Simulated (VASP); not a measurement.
# CdAu (P-6m2) in VASP: notebook, part 2 of 2

VASP 6.6.1. The steps go on from the part before.

## 3. Relaxation of cell and atoms, PBEsol

This run uses another cell than the first one, of 19.03 Å³/atom.

Contents of INCAR:

```
SYSTEM = CdAu
PREC = Accurate ; ENCUT = 600
EDIFF = 1E-6 ; ISMEAR = -1
SIGMA = 0.05 ; LREAL = .FALSE.
LASPH = .TRUE. ; NELM = 60
ALGO = Normal ; ISIF = 3
LWAVE = .FALSE. ; LCHARG = .FALSE.
GGA = PS ; IBRION = 2
NSW = 80 ; EDIFFG = -0.03
```

Contents of KPOINTS:

```
regular mesh
0
G
  10 10 6
  0 0 0
```

Contents of POSCAR:

```
CdAu
1.0
    3.0903320000      0.0000000000      0.0000000000
   -1.5451660000      2.6763060000      0.0000000000
    0.0000000000      0.0000000000      4.6012820000
Cd Au
1 1
Direct
    0.0000000000      0.0000000000      0.0000000000
    0.3333333333      0.6666666667      0.5000000000
```

Potentials or basis: VASP PAW PBE potentials, release 64 (Cd, Au).

Run with:

```console
$ cat potpaw_PBE.64/Cd/POTCAR potpaw_PBE.64/Au/POTCAR > POTCAR
$ mpirun -np 1 vasp_std > vasp.out
```

OUTCAR:

```text
SYSTEM = CdAu
   PREC = Accurate
   ENCUT = 600
   EDIFF = 1E-6
   ISMEAR = -1
   LREAL = .FALSE.
   LASPH = .TRUE.
   NELM = 60
   ISIF = 3
   GGA = PS
   IBRION = 2
   NSW = 80
   EDIFFG = -0.03

 ion  position               nearest neighbor table
   1  0.000  0.000  0.000-   2 2.91   2 2.91   2 2.91   2 2.91   2 2.91   2 2.91
   2  0.333  0.667  0.500-   1 2.91   1 2.91   1 2.91   1 2.91   1 2.91   1 2.91

  LATTYP: Found a hexagonal cell.
 ALAT       =     3.0903320000
 C/A-ratio  =     1.4889280504

  Lattice vectors:

 A1 = (   3.0903320000,   0.0000000000,   0.0000000000)
 A2 = (  -1.5451660000,   2.6763060000,   0.0000000000)
 A3 = (   0.0000000000,   0.0000000000,   4.6012820000)

Analysis of symmetry for initial positions (statically):
=====================================================================
 Subroutine PRICEL returns:
 Original cell was already a primitive cell.

 Routine SETGRP: Setting up the symmetry group for a
 hexagonal supercell.

 Subroutine GETGRP returns: Found 12 space group operations
 (whereof 12 operations were pure point group operations)
 out of a pool of 24 trial point group operations.

The static configuration has the point symmetry D_3h.

Analysis of symmetry for dynamics (positions and initial velocities):
=====================================================================
 Subroutine PRICEL returns:
 Original cell was already a primitive cell.

[... 232 lines left out ...]
  ext. energy  EPLUGINS =         0.00000000
  ---------------------------------------------------
  free energy    TOTEN  =        -5.35140337 eV

  energy without entropy =       -5.34538947  energy(sigma->0) =       -5.34839642

 E-fermi :   5.9729     XC(G=0): -12.2492

 val. band max:        5.9531440872   @ k =   0.2000   0.1000   0.1667
 cond. band min:       6.0350138804   @ k =   0.4000   0.1000   0.3333
 fundamental gap:      0.0818697932
 Fermi energy:         5.9728998201

 k-point     1 :       0.0000    0.0000    0.0000
  band No.  band energies     occupation
      1      -3.6472      2.00000
      2      -3.5172      2.00000
      3      -3.0009      2.00000
      4      -3.0009      2.00000
      5      -2.5116      2.00000
      6      -2.5116      2.00000
      7       0.3860      2.00000
      8       1.6113      2.00000
      9       1.6113      2.00000
     10       2.6092      2.00000
     11       2.6092      2.00000
     12       4.8095      2.00000
     13       8.1901      0.00000
     14      19.3659      0.00000
[... 401 lines left out ...]
      2      -3.3277      2.00000
      3      -2.7873      2.00000
      4      -2.7560      2.00000
      5      -2.2419      2.00000
      6       0.2115      2.00000
      7       0.7564      2.00000
      8       1.4125      2.00000
      9       2.2761      2.00000
     10       2.8050      2.00000
     11       4.2217      2.00000
     12       6.2996      0.00290
     13       9.0694      0.00000
     14      11.4168      0.00000
     15      12.5184      0.00000

 [... further k-points ...]

------------------------ aborting loop because EDIFF is reached ----------------------------------------

  FORCE on cell =-STRESS in cart. coord.  units (eV):
  Direction    XX          YY          ZZ          XY          YZ          ZX
  --------------------------------------------------------------------------------------
  -------------------------------------------------------------------------------------
  Total       -0.0278734     -0.0278734      0.0315092     -0.0000000      0.0000000     -0.0000000
  in kB       -1.2117888     -1.2117888      1.3698541     -0.0000000      0.0000000     -0.0000000
  external PRESSURE =      -0.3512412 kB  Pullay stress =       0.0000000 kB
[... 17 lines left out ...]
  FREE ENERGIE OF THE ION-ELECTRON SYSTEM (eV)
  ---------------------------------------------------
  free  energy   TOTEN  =        -5.3514033725 eV

  energy  without entropy=       -5.3453894660  energy(sigma->0) =       -5.34839642

 reached required accuracy - stopping structural energy minimisation
```

OSZICAR:

```text
N       E                     dE             d eps       ncg     rms          rms(c)
DAV:   1     0.164848795927E+03    0.16485E+03   -0.13582E+04  1688   0.167E+03
[... 24 lines left out ...]
DAV:   1    -0.554952249028E+01   -0.20764E+00   -0.38495E+00  1687   0.255E+01    0.304E+00
DAV:   2    -0.536353830148E+01    0.18598E+00   -0.56704E-01  1687   0.931E+00    0.114E+00
DAV:   3    -0.535325173243E+01    0.10287E-01   -0.24911E-02  1855   0.215E+00    0.915E-01
DAV:   4    -0.535149263366E+01    0.17591E-02   -0.22151E-03  1827   0.489E-01    0.250E-01
DAV:   5    -0.535139978509E+01    0.92849E-04   -0.22185E-04  1883   0.143E-01    0.340E-02
DAV:   6    -0.535140352635E+01   -0.37413E-05   -0.13013E-05  1806   0.462E-02    0.120E-02
DAV:   7    -0.535140337246E+01    0.15389E-06   -0.45999E-06  1789   0.254E-02
   3 F= -.53514034E+01 E0= -.53483964E+01  d E =-.132207E-01
```

CONTCAR:

```text
CdAu
   1.00000000000000
     3.0587720312545597    0.0000000000000000    0.0000000000000000
    -1.5293860156272798    2.6489742658792008   -0.0000000000000000
    -0.0000000000000000    0.0000000000000000    4.5482976418049041
  Cd              Au
     1     1
Direct
     0.0000000000000000    0.0000000000000000    0.0000000000000000
     0.3333333332999970    0.6666666667000030    0.5000000000000000

  0.00000000E+00  0.00000000E+00  0.00000000E+00
  0.00000000E+00  0.00000000E+00  0.00000000E+00
```

Wall time 86 s (1 thread of Intel Xeon 8259CL, shared host); peak memory 0.22 GiB.

Results:

```
Free energy                           : -5.3514 eV
Relaxed volume                        : 18.43 Å³/atom
Relaxed cell                          : a = 3.059 Å, b = 3.059 Å, c = 4.548 Å, α = 90.00°, β = 90.00°, γ = 120.00°
Space group after relaxing (to 0.1 Å) : P-6m2 (No. 187)
Energy gained by relaxing             : 6.6 meV/atom
Ionic steps                           : 3
Pressure after relaxing               : 0.0 GPa
Band gap on the k mesh                : zero (an odd number of electrons rules out a gap without spin polarisation)
```

The path:
| step | energy change (eV) | largest force (eV/Å) | pressure (GPa) | volume (Å³) |
| --- | --- | --- | --- | --- |
| 1 | 0.0000 | 0.0000 | -3.38 | 38.06 |
| 2 | -0.0037 | 0.0000 | 3.25 | 35.89 |
| 3 | -0.0132 | 0.0000 | -0.04 | 36.85 |

Final structure:
```
CELL_PARAMETERS angstrom
3.05877 0.00000 0.00000
-1.52939 2.64897 0.00000
0.00000 0.00000 4.54830
ATOMIC_POSITIONS crystal
Cd 0.00000 0.00000 0.00000
Au 0.33333 0.66667 0.50000
```

Levels at points of the mesh, in eV from the Fermi level:
| k point | band 8 | band 9 | band 10 | band 11 | band 12 | band 13 | band 14 | band 15 |
| --- | --- | --- | --- | --- | --- | --- | --- | --- |
| (0.00, 0.00, 0.00) | -4.36 | -4.36 | -3.36 | -3.36 | -1.16 | 2.22 | 13.39 | 14.07 |
| (0.50, 0.00, 0.00) | -4.81 | -3.47 | -2.46 | -2.25 | -0.35 | 5.28 | 5.56 | 6.73 |
| (0.00, 0.00, 0.50) | -4.81 | -4.23 | -4.23 | -3.40 | -3.40 | 10.41 | 11.54 | 13.55 |
| (0.50, 0.00, 0.50) | -3.91 | -3.64 | -2.45 | -1.47 | -0.47 | 1.67 | 2.13 | 10.55 |

Caveat: the PAW data sets were made with another functional, which shifts forces and pressure a little; spin-orbit coupling is left out, which moves the levels of the heavy elements.
